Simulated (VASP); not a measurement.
# TiRuC2: structure and properties in VASP

Aim: relax TiRuC2, then compute properties on the relaxed cell. The steps: rough relaxation of the start cell, full relaxation (PBEsol + D4), density, ELF and potential (PBEsol + D4), bands along the symmetry lines (PBEsol + D4), total and projected DOS (PBEsol + D4), band structure (TB-mBJ), core-level energies (PBEsol + D4) and field gradients at the nuclei (PBEsol + D4). The cell is invented: it takes the structure of a Materials Project entry for ZrTiC2 (space group 166 there), with some of its atoms replaced by other elements, volume scaled by an estimate. It may not be a known or stable phase. Left out of this account: 1 further run (relaxation: it shows nothing beyond the runs told). The atoms of the start are displaced at random from the sites of a R-3m cell.

Program: VASP 6.6.1. Level of theory: PBEsol with D4; plane waves and PAW (Ru_pv, Ti_sv, C). Results are calculated unless marked as measured.

Report form: the programs' logs are mostly left out.

## 1. Set-up

Before any relaxation, the start is as follows. It takes space group P1 (No. 1, triclinic). Conventional cell: a = 3.078 Å, b = 3.078 Å, c = 5.294 Å, α = 73.10°, β = 73.10°, γ = 60.00°. Nearest to Ru lie 6 C at 2.20 to 2.24 Å. Nearest to Ti lie 6 C at 2.09 to 2.14 Å. Nearest to C lie 3 Ti at 2.09 to 2.14 Å and 3 Ru at 2.21 to 2.24 Å. Nearest to C lie 3 Ti at 2.12 to 2.14 Å and 3 Ru at 2.20 to 2.23 Å. It derives from ZrTiC2. it takes the structure of a Materials Project entry for ZrTiC2 (space group 166 there), with some of its atoms replaced by other elements, volume scaled by an estimate. Farther neighbours are not listed.

## 2. Rough relaxation of the start cell

The start is only an estimate, so a cheap relaxation brings it near a minimum before any careful run. PBEsol restores the gradient expansion of exchange and is tuned for the cells of solids. A dispersion term adds the long-range attraction that semilocal functionals lack. D4 lets the coefficients depend on atomic charges too.

Contents of INCAR:

```
SYSTEM = TiRuC2
PREC = Normal
ENCUT = 520
EDIFF = 1E-05
NELM = 60
ISMEAR = 0
SIGMA = 0.05
LREAL = .FALSE.
ALGO = Fast
GGA = PS
IVDW = 13
NBANDS = 23
LASPH = .TRUE.
LORBIT = 11
LWAVE = .FALSE.
LCHARG = .FALSE.
KPAR = 2
IBRION = 2
NSW = 40
ISIF = 3
EDIFFG = -0.04
```

Contents of POSCAR:

```
TiRuC2
1.0
    1.5391410000      0.8886230000      4.9863790000
   -1.5391410000      0.8886230000      4.9863790000
    0.0000000000     -1.7772460000      4.9863790000
Ru Ti C
1 1 2
Direct
    0.0007070000     -0.0019520000      0.0011140000
    0.5035440000      0.5008730000      0.4970180000
    0.2383110000      0.2418860000      0.2505080000
    0.7619870000      0.7547900000      0.7481540000
```

Contents of KPOINTS:

```
Automatic mesh
0
Gamma
6 6 6
0 0 0
```

PAW data sets: Ru_pv, Ti_sv and C (PBE family, release 64).

Run with:

```console
> mpirun -np 2 vasp_std
```

The job ended after 5.9 min (2 MPI ranks of Intel Xeon Platinum 8488C (Sapphire Rapids), shared host; peak memory 0.51 GiB).

The k-mesh is coarse for a metal. This relaxation is a rough one on cheap settings, only to bring the start near its minimum. The PAW data sets were made with PBE, which is usual practice but a small mismatch for other functionals. Dispersion corrections of this kind ignore metallic screening and tend to overbind metals.

Relaxation path:

```csv
step,energy less that of the first step (eV),largest force (eV/Å),pressure (GPa),volume (Å³)
1,0.0000,1.8305,-17.29,40.92
2,-0.0064,0.2361,40.11,34.71
3,-0.3225,1.2033,7.25,37.58
4,-0.4312,0.1025,2.06,38.22
5,-0.4317,0.1858,1.80,38.26
6,-0.4319,0.1040,-3.09,38.79
7,-0.4349,0.0480,-0.76,38.53
8,-0.4357,0.0464,0.08,38.41
9,-0.4357,0.0372,0.14,38.42
```

```csv
cell as run,before,after,change
a (Å),5.294,4.997,-5.6 %
b (Å),5.294,4.997,-5.6 %
c (Å),5.294,4.996,-5.6 %
α (°),33.81,35.96,+6.4 %
β (°),33.81,35.93,+6.3 %
γ (°),33.81,35.90,+6.2 %
volume (Å³/atom),10.23,9.60,-6.1 %
```

The atoms that moved most (Å, as changes of fractional coordinates times the final cell):

```csv
atom,dx,dy,dz,length
C3,0.009,0.019,0.108,0.110
C4,-0.007,-0.016,-0.103,0.104
Ti2,-0.001,-0.006,-0.008,0.010
```

Final coordinates:

```
Ru Ti C
1.0
     1.54028    0.89139    4.66962
    -1.53949    0.89280    4.66924
     0.00161   -1.77960    4.66880
Ru Ti C
1 1 2
Direct
  0.00123 0.99888 0.00027
  0.50160 0.49949 0.49872
  0.25239 0.25044 0.25105
  0.74933 0.74679 0.74675
```

This step gave:

```yaml
electrons: 34
bands: 23
irreducible_k_points: 112
symmetry_operations: 1
free_energy_toten: -38.93 eV
energy_at_zero_smearing: -38.92 eV
fermi_energy: 11.47 eV
pressure: 0.1443 GPa
metallic: yes
scf_cycles_over_all_ionic_steps: 109
```

It ends with a largest force of 0.037 eV/Å and a pressure of 0.14 GPa.

## 3. Full relaxation (PBEsol + D4)

Properties are meant for the cell that this level of theory prefers, so cell and atoms are relaxed first (ISIF = 3) until forces and stress are small; EDIFFG sets the threshold.

Contents of INCAR:

```
SYSTEM = TiRuC2
PREC = Accurate
ENCUT = 520
EDIFF = 1E-06
NELM = 100
ISMEAR = 0
SIGMA = 0.05
LREAL = .FALSE.
ALGO = Normal
GGA = PS
IVDW = 13
NBANDS = 23
LASPH = .TRUE.
LORBIT = 11
LWAVE = .FALSE.
LCHARG = .FALSE.
KPAR = 2
IBRION = 2
NSW = 60
ISIF = 3
EDIFFG = -0.01
```

Contents of POSCAR:

```
TiRuC2
1.0
    1.5405639500      0.8894450100      4.6692202000
   -1.5405639500      0.8894450100      4.6692202000
    0.0000000000     -1.7788900200      4.6692202000
Ru Ti C
1 1 2
Direct
    0.9997295430      0.9997295430      0.9997295430
    0.4999204210      0.4999204210      0.4999204210
    0.7485627290      0.7485627290      0.7485627290
    0.2522302940      0.2522302940      0.2522302940
```

Contents of KPOINTS:

```
Automatic mesh
0
Gamma
7 7 7
0 0 0
```

The cell reached was symmetrised within 0.01 Å before this step, which raises the operations from 1 to 6, which the run then keeps.

Run with:

```console
> mpirun -np 2 vasp_std
```

Wall time 2 min (2 MPI ranks); peak memory 0.52 GiB; 3.9 min of CPU time.

The run keeps the 6 symmetry operations of its start, so it cannot find a distortion of lower symmetry.

The steps of the relaxation:

```csv
step,energy less that of the first step (eV),largest force (eV/Å),pressure (GPa),volume (Å³)
1,0.0000,0.1737,0.39,38.39
2,-0.0031,0.0373,-0.76,38.52
3,-0.0031,0.0166,-0.92,38.54
4,-0.0028,0.0256,1.30,38.27
5,-0.0036,0.0092,0.04,38.42
```

```csv
"conventional cell, symmetrised",before,after,change
a (Å),3.081,3.072,-0.3 %
b (Å),3.081,3.072,-0.3 %
c (Å),14.008,14.100,+0.7 %
volume (Å³/atom),9.60,9.60,+0.1 %
```

The atoms that moved most (Å, as changes of fractional coordinates times the final cell):

```csv
atom,dx,dy,dz,length
C4,0.000,0.000,-0.011,0.011
C3,0.000,0.000,0.010,0.010
```

The relaxed structure:

```cif
data_structure
_symmetry_space_group_name_H-M 'P 1'
_symmetry_Int_Tables_number 1
_cell_length_a 5.0235
_cell_length_b 5.0235
_cell_length_c 5.0235
_cell_angle_alpha 35.612
_cell_angle_beta 35.612
_cell_angle_gamma 35.612
_cell_volume 38.42
loop_
_atom_site_label
_atom_site_type_symbol
_atom_site_fract_x
_atom_site_fract_y
_atom_site_fract_z
_atom_site_occupancy
Ru1 Ru 0.99976 0.99976 0.99976 1
Ti2 Ti 0.50000 0.50000 0.50000 1
C3 C 0.74926 0.74926 0.74926 1
C4 C 0.25142 0.25142 0.25142 1
```

Numbers from this step:

* irreducible k-points: 44
* symmetry operations: 6
* free energy (TOTEN): -38.89 eV
* energy at zero smearing: -38.89 eV
* pressure: 0.03511 GPa
* SCF cycles over all ionic steps: 46

It ends with a largest force of 0.009 eV/Å and a pressure of 0.04 GPa.

## 4. Density, ELF and potential (PBEsol + D4)

A single point on the relaxed cell gives a clean self-consistent state, with density, ELF and potential written out.

Changes to INCAR since step 3:

```diff
@@ -15,7 +15,5 @@
 LWAVE = .FALSE.
-LCHARG = .FALSE.
-KPAR = 2
-IBRION = 2
-NSW = 60
-ISIF = 3
-EDIFFG = -0.01
+LCHARG = .TRUE.
+ISIF = 2
+LELF = .TRUE.
+LVHAR = .TRUE.
```

Contents of POSCAR:

```
TiRuC2
1.0
    1.5361499698      0.8868965974      4.6999418066
   -1.5361499698      0.8868965974      4.6999418066
    0.0000000000     -1.7737931947      4.6999418066
Ru Ti C
1 1 2
Direct
    0.9997592224      0.9997592224      0.9997592224
    0.4999985729      0.4999985729      0.4999985729
    0.7492614186      0.7492614186      0.7492614186
    0.2514237731      0.2514237731      0.2514237731
```

KPOINTS is that of step 3.

Run with:

```console
> mpirun -np 2 vasp_std
```

Run time: 36 s. Hardware: 2 MPI ranks; peak memory 0.39 GiB.

This step gave:

- SCF cycles: 14
- bands: 24
- pressure: -0.04855 GPa

Valence electrons inside each PAW sphere by angular momentum. Sphere charges, by row:

```csv
atom,s (e),p (e),d (e),tot (e)
Ru1,0.35,6.386,6.077,12.81
Ti2,2.192,6.249,2.047,10.49
C3,0.882,1.495,0,2.377
C4,0.882,1.496,0,2.378
```

Valence density in the ac plane at fractional y = 0.251, with atoms of C within 0.2 Å of it. It is the smooth field of the valence electrons, not physical close to the nuclei.

Ten even steps from '_' (0.2 e/Å³) to '@' (2.7 e/Å³), each cell a mean:
```
..__________........--%%@@==
==..________..______..==@@@@
**::________::::______..==%%
==--..______::++--..____..::
..::..______..++%%==..____..
......________..++##--..__..
::--::..________..--==::....
::====::..__________....__..
..==++++--..________________
__::==++==--..______________
____::==++++--........______
______..--====::..::--::..__
________..::::::..::++**--..
```
Columns run along a (5.0 Å), rows up along c (5.0 Å). Atoms in or near the plane, at fractional coordinates: C at (0.25, 0.25).

ELF in the ac plane at fractional y = 0.251, with atoms of C within 0.2 Å of it. It is the smooth field of the valence electrons, not physical close to the nuclei.

Ten even steps from '_' (0.08) to '@' (0.77), each cell a mean:
```
::::..__..--**%%**----++==::
--::::______..::==--::==++==
==--::..____....__..::::==++
----::::..__::--::____::::::
::::::........--==--__..==--
##++::..........--==::..==##
@@@@##==..__......::::..::##
@@%%##%%++::__....__......++
%%@@----##**::......______::
==@@##__::##**....::::..____
..**@@##::++%%==::::::::..__
....++@@@@%%@@##------::::::
::....--##@@@@@@++::====::::
```
Columns run along a (5.0 Å), rows up along c (5.0 Å). Atoms in or near the plane, at fractional coordinates: C at (0.25, 0.25).

Electrostatic potential energy in the ac plane at fractional y = 0.251, with atoms of C within 0.2 Å of it. With pseudopotentials it is smooth inside the atoms' cores, unlike the true potential.

Values in eV, 13 rows by 14 columns, each cell a mean:
```
 -9  -1   0  -1  -2  -3  -4  -4  -2  -7 -25 -40 -41 -29
-27  -8  -1  -1  -4  -8  -8  -4  -2  -1  -9 -28 -42 -42
-36 -20  -5  -1  -3 -12 -22 -20  -9  -2  -1  -9 -27 -38
-29 -24 -10  -2  -2  -8 -23 -34 -29 -13  -3  -1  -6 -20
-11 -15 -10  -3  -1  -2 -12 -31 -39 -32 -14  -3  -1  -3
 -4  -5  -4  -1   0   0  -3 -14 -31 -38 -29 -11  -3  -3
 -9 -14  -8  -2   0   1   0  -3 -12 -25 -30 -20  -6  -4
-12 -37 -37 -18  -3   1   1   0  -2  -7 -15 -17  -8  -4
 -5 -29 -40 -35 -25  -3   1   1   0  -1  -3  -6  -5  -3
 -1  -7 -33 -19 -29 -25  -3  -1  -1  -1  -1  -1  -2  -2
  1   0  -8 -32 -36 -42 -17  -3  -5  -9  -6  -2   0   0
  1   1   0  -6 -25 -39 -28  -6  -7 -19 -23 -16  -5   0
  0   1   1   0  -3  -9 -12  -6  -5 -17 -32 -35 -25  -8
```
Columns run along a (5.0 Å; values clipped at the 3rd and 97th percentile), rows up along c (5.0 Å). Atoms in or near the plane, at fractional coordinates: C at (0.25, 0.25).

In this run the pressure is -0.05 GPa, small enough to go on.

## 5. Bands along the symmetry lines (PBEsol + D4)

The mesh alone shows little of the dispersion and can miss band extrema, so KPOINTS_OPT adds a path through the symmetry points after the self-consistent cycle.

Contents of INCAR:

```
SYSTEM = TiRuC2
PREC = Accurate
ENCUT = 520
EDIFF = 1E-06
NELM = 100
ISMEAR = 0
SIGMA = 0.05
LREAL = .FALSE.
ALGO = Normal
GGA = PS
IVDW = 13
NBANDS = 31
LASPH = .TRUE.
LORBIT = 11
LWAVE = .FALSE.
LCHARG = .FALSE.
KPAR = 2
```

POSCAR is that of step 4.

KPOINTS is that of step 4.

Contents of KPOINTS_OPT:

```
Line mode
16
Line-mode
Reciprocal
  0.00000000   0.00000000   0.00000000 GAMMA
  0.50000000   0.00000000   0.00000000 L

  0.50000000   0.00000000   0.00000000 L
  0.50000000   0.19040607  -0.19040607 B1

  0.80959393   0.50000000   0.19040607 B
  0.50000000   0.50000000   0.50000000 Z

  0.50000000   0.50000000   0.50000000 Z
  0.00000000   0.00000000   0.00000000 GAMMA

  0.00000000   0.00000000   0.00000000 GAMMA
  0.34520303   0.00000000  -0.34520303 X

  0.65479697   0.34520303   0.00000000 Q
  0.50000000   0.50000000   0.00000000 F

  0.50000000   0.50000000   0.00000000 F
  0.65479697   0.65479697   0.19040607 P1

  0.65479697   0.65479697   0.19040607 P1
  0.50000000   0.50000000   0.50000000 Z

  0.50000000   0.00000000   0.00000000 L
  0.80959393   0.34520303   0.34520303 P
```

Run with:

```console
> mpirun -np 2 vasp_std
```

The job ended after 1.9 min (2 MPI ranks; peak memory 0.51 GiB).

Within 0.02 Å the cell has space group R-3m; at a tight tolerance a small distortion makes it R3m. Spin-orbit coupling is off here; it would split degenerate levels.

Numbers from this step:

```
bands    : 31
pressure : -0.006609 GPa
```

Electronic bands along the path, in eV, zero at the Fermi level; # counts the bands kept:

```csv
point,#5,#6,#7,#8,#9,#10,#11,#12
Γ,-2.55,-1.38,-0.15,-0.15,0.39,0.39,0.95,1.83
0.47 of the way,-3.24,-2.96,-1.32,-0.35,0.89,1.38,1.82,2.83
L,-4.00,-3.16,-1.11,-0.56,0.69,0.91,2.58,3.09
0.47 of the way,-4.17,-3.94,-0.81,-0.19,0.81,1.56,2.74,2.96
B1,-3.95,-3.57,-1.16,0.05,0.15,1.94,2.84,2.89
jump to B,-3.95,-3.57,-1.16,0.05,0.15,1.94,2.84,2.89
0.47 of the way,-4.39,-2.52,-1.86,-0.57,0.75,1.44,2.23,2.97
Z,-2.92,-2.92,-2.11,-2.11,0.85,1.02,1.02,1.80
0.47 of the way,-2.40,-2.29,-1.98,-1.98,0.88,1.39,1.39,2.30
Γ,-2.55,-1.38,-0.15,-0.15,0.39,0.39,0.95,1.83
0.47 of the way,-4.03,-3.19,-1.28,-0.09,0.83,1.65,2.20,2.42
X,-4.10,-3.58,-1.14,0.08,0.29,1.92,2.82,2.99
jump to Q,-4.10,-3.58,-1.14,0.08,0.29,1.92,2.82,2.99
0.47 of the way,-4.24,-2.36,-1.36,-0.21,-0.05,2.07,2.74,2.95
F,-3.94,-1.47,-0.81,-0.65,0.06,1.10,2.11,2.73
0.47 of the way,-3.93,-1.56,-0.89,-0.65,0.12,1.19,2.08,2.73
P1,-3.89,-1.84,-1.08,-0.64,0.29,1.45,1.98,2.75
0.53 of the way,-3.25,-3.16,-1.64,-0.91,1.03,1.22,1.89,2.94
Z,-2.92,-2.92,-2.11,-2.11,0.85,1.02,1.02,1.80
jump to L,-4.00,-3.16,-1.11,-0.56,0.69,0.91,2.58,3.09
0.47 of the way,-3.96,-2.75,-1.16,-0.59,0.48,1.36,2.50,3.10
P,-3.89,-1.84,-1.08,-0.64,0.29,1.45,1.98,2.75
```

Of the projections kept (Ru, Ti, C), the largest for each band there; the rest of the weight can lie on other orbitals:

```csv
point,#5,#6,#7,#8,#9,#10,#11,#12
Γ,Ru 0.88,Ru 0.64,Ti 0.60,Ti 0.60,C 0.91,C 0.91,C 0.95,Ti 0.84
L,Ti 0.46,Ti 0.47,Ru 0.78,Ru 1.00,Ru 0.82,Ti 0.83,Ti 0.99,Ti 0.91
B1,Ru 0.42,C 0.38,Ru 0.85,Ru 0.57,Ru 0.75,Ti 0.86,Ti 0.75,Ti 0.75
B,Ru 0.42,C 0.38,Ru 0.85,Ru 0.57,Ru 0.75,Ti 0.86,Ti 0.75,Ti 0.75
Z,Ti 0.57,Ti 0.57,Ru 0.99,Ru 0.99,Ru 0.52,Ti 0.99,Ti 0.99,Ti 0.72
Γ,Ru 0.88,Ru 0.64,Ti 0.60,Ti 0.60,C 0.91,C 0.91,C 0.95,Ti 0.84
```

There is no gap at this level.

## 6. Total and projected DOS (PBEsol + D4)

Here the states are counted by energy and projected on the atoms. The mesh is finer than in the run before.

Changes to INCAR since step 5:

```diff
@@ -5,3 +5,3 @@
 NELM = 100
-ISMEAR = 0
+ISMEAR = -5
 SIGMA = 0.05
@@ -17 +17,2 @@
 KPAR = 2
+NEDOS = 2001
```

POSCAR is that of step 5.

Contents of KPOINTS:

```
Automatic mesh
0
Gamma
11 11 11
0 0 0
```

Run with:

```console
> mpirun -np 2 vasp_std
```

It took 2.5 min on 2 MPI ranks; peak memory 0.69 GiB; 4.9 min of CPU time.

On this mesh force components of up to 0.09 eV/Å appear, so the relaxed positions are not converged with the sampling. With tetrahedra the forces and stress of a metal are not exact derivatives of the energy.

Numbers from this step:

| Quantity | Value |
| --- | --- |
| SCF cycles | 17 |
| irreducible k-points | 146 |
| free energy (TOTEN) | -38.91 eV |
| Fermi energy | 11.48 eV |
| pressure | 0.004508 GPa |
| DOS at the Fermi level | 1.851 states/eV/cell |

[end of part 1 of 2]

[Lines on the potential files, build, host, timing and source positions are cut from VASP's logs without a mark.]

[Logs are printed without paths, hosts, clocks, repeated set-up lines and the standing remarks that a program may print on its own settings, such as how far it seeks lower states.]

[Hosts, paths, dates, database ids (printed as entryN), source tags and the programs' standing remarks are cut or masked in the printed files.]

[A measured line is paired with the nearest computed mode of its activity, which favours agreement.]

[In band tables of VASP the shares of atoms and orbitals are scaled to a sum of 1 inside the atoms' spheres.]
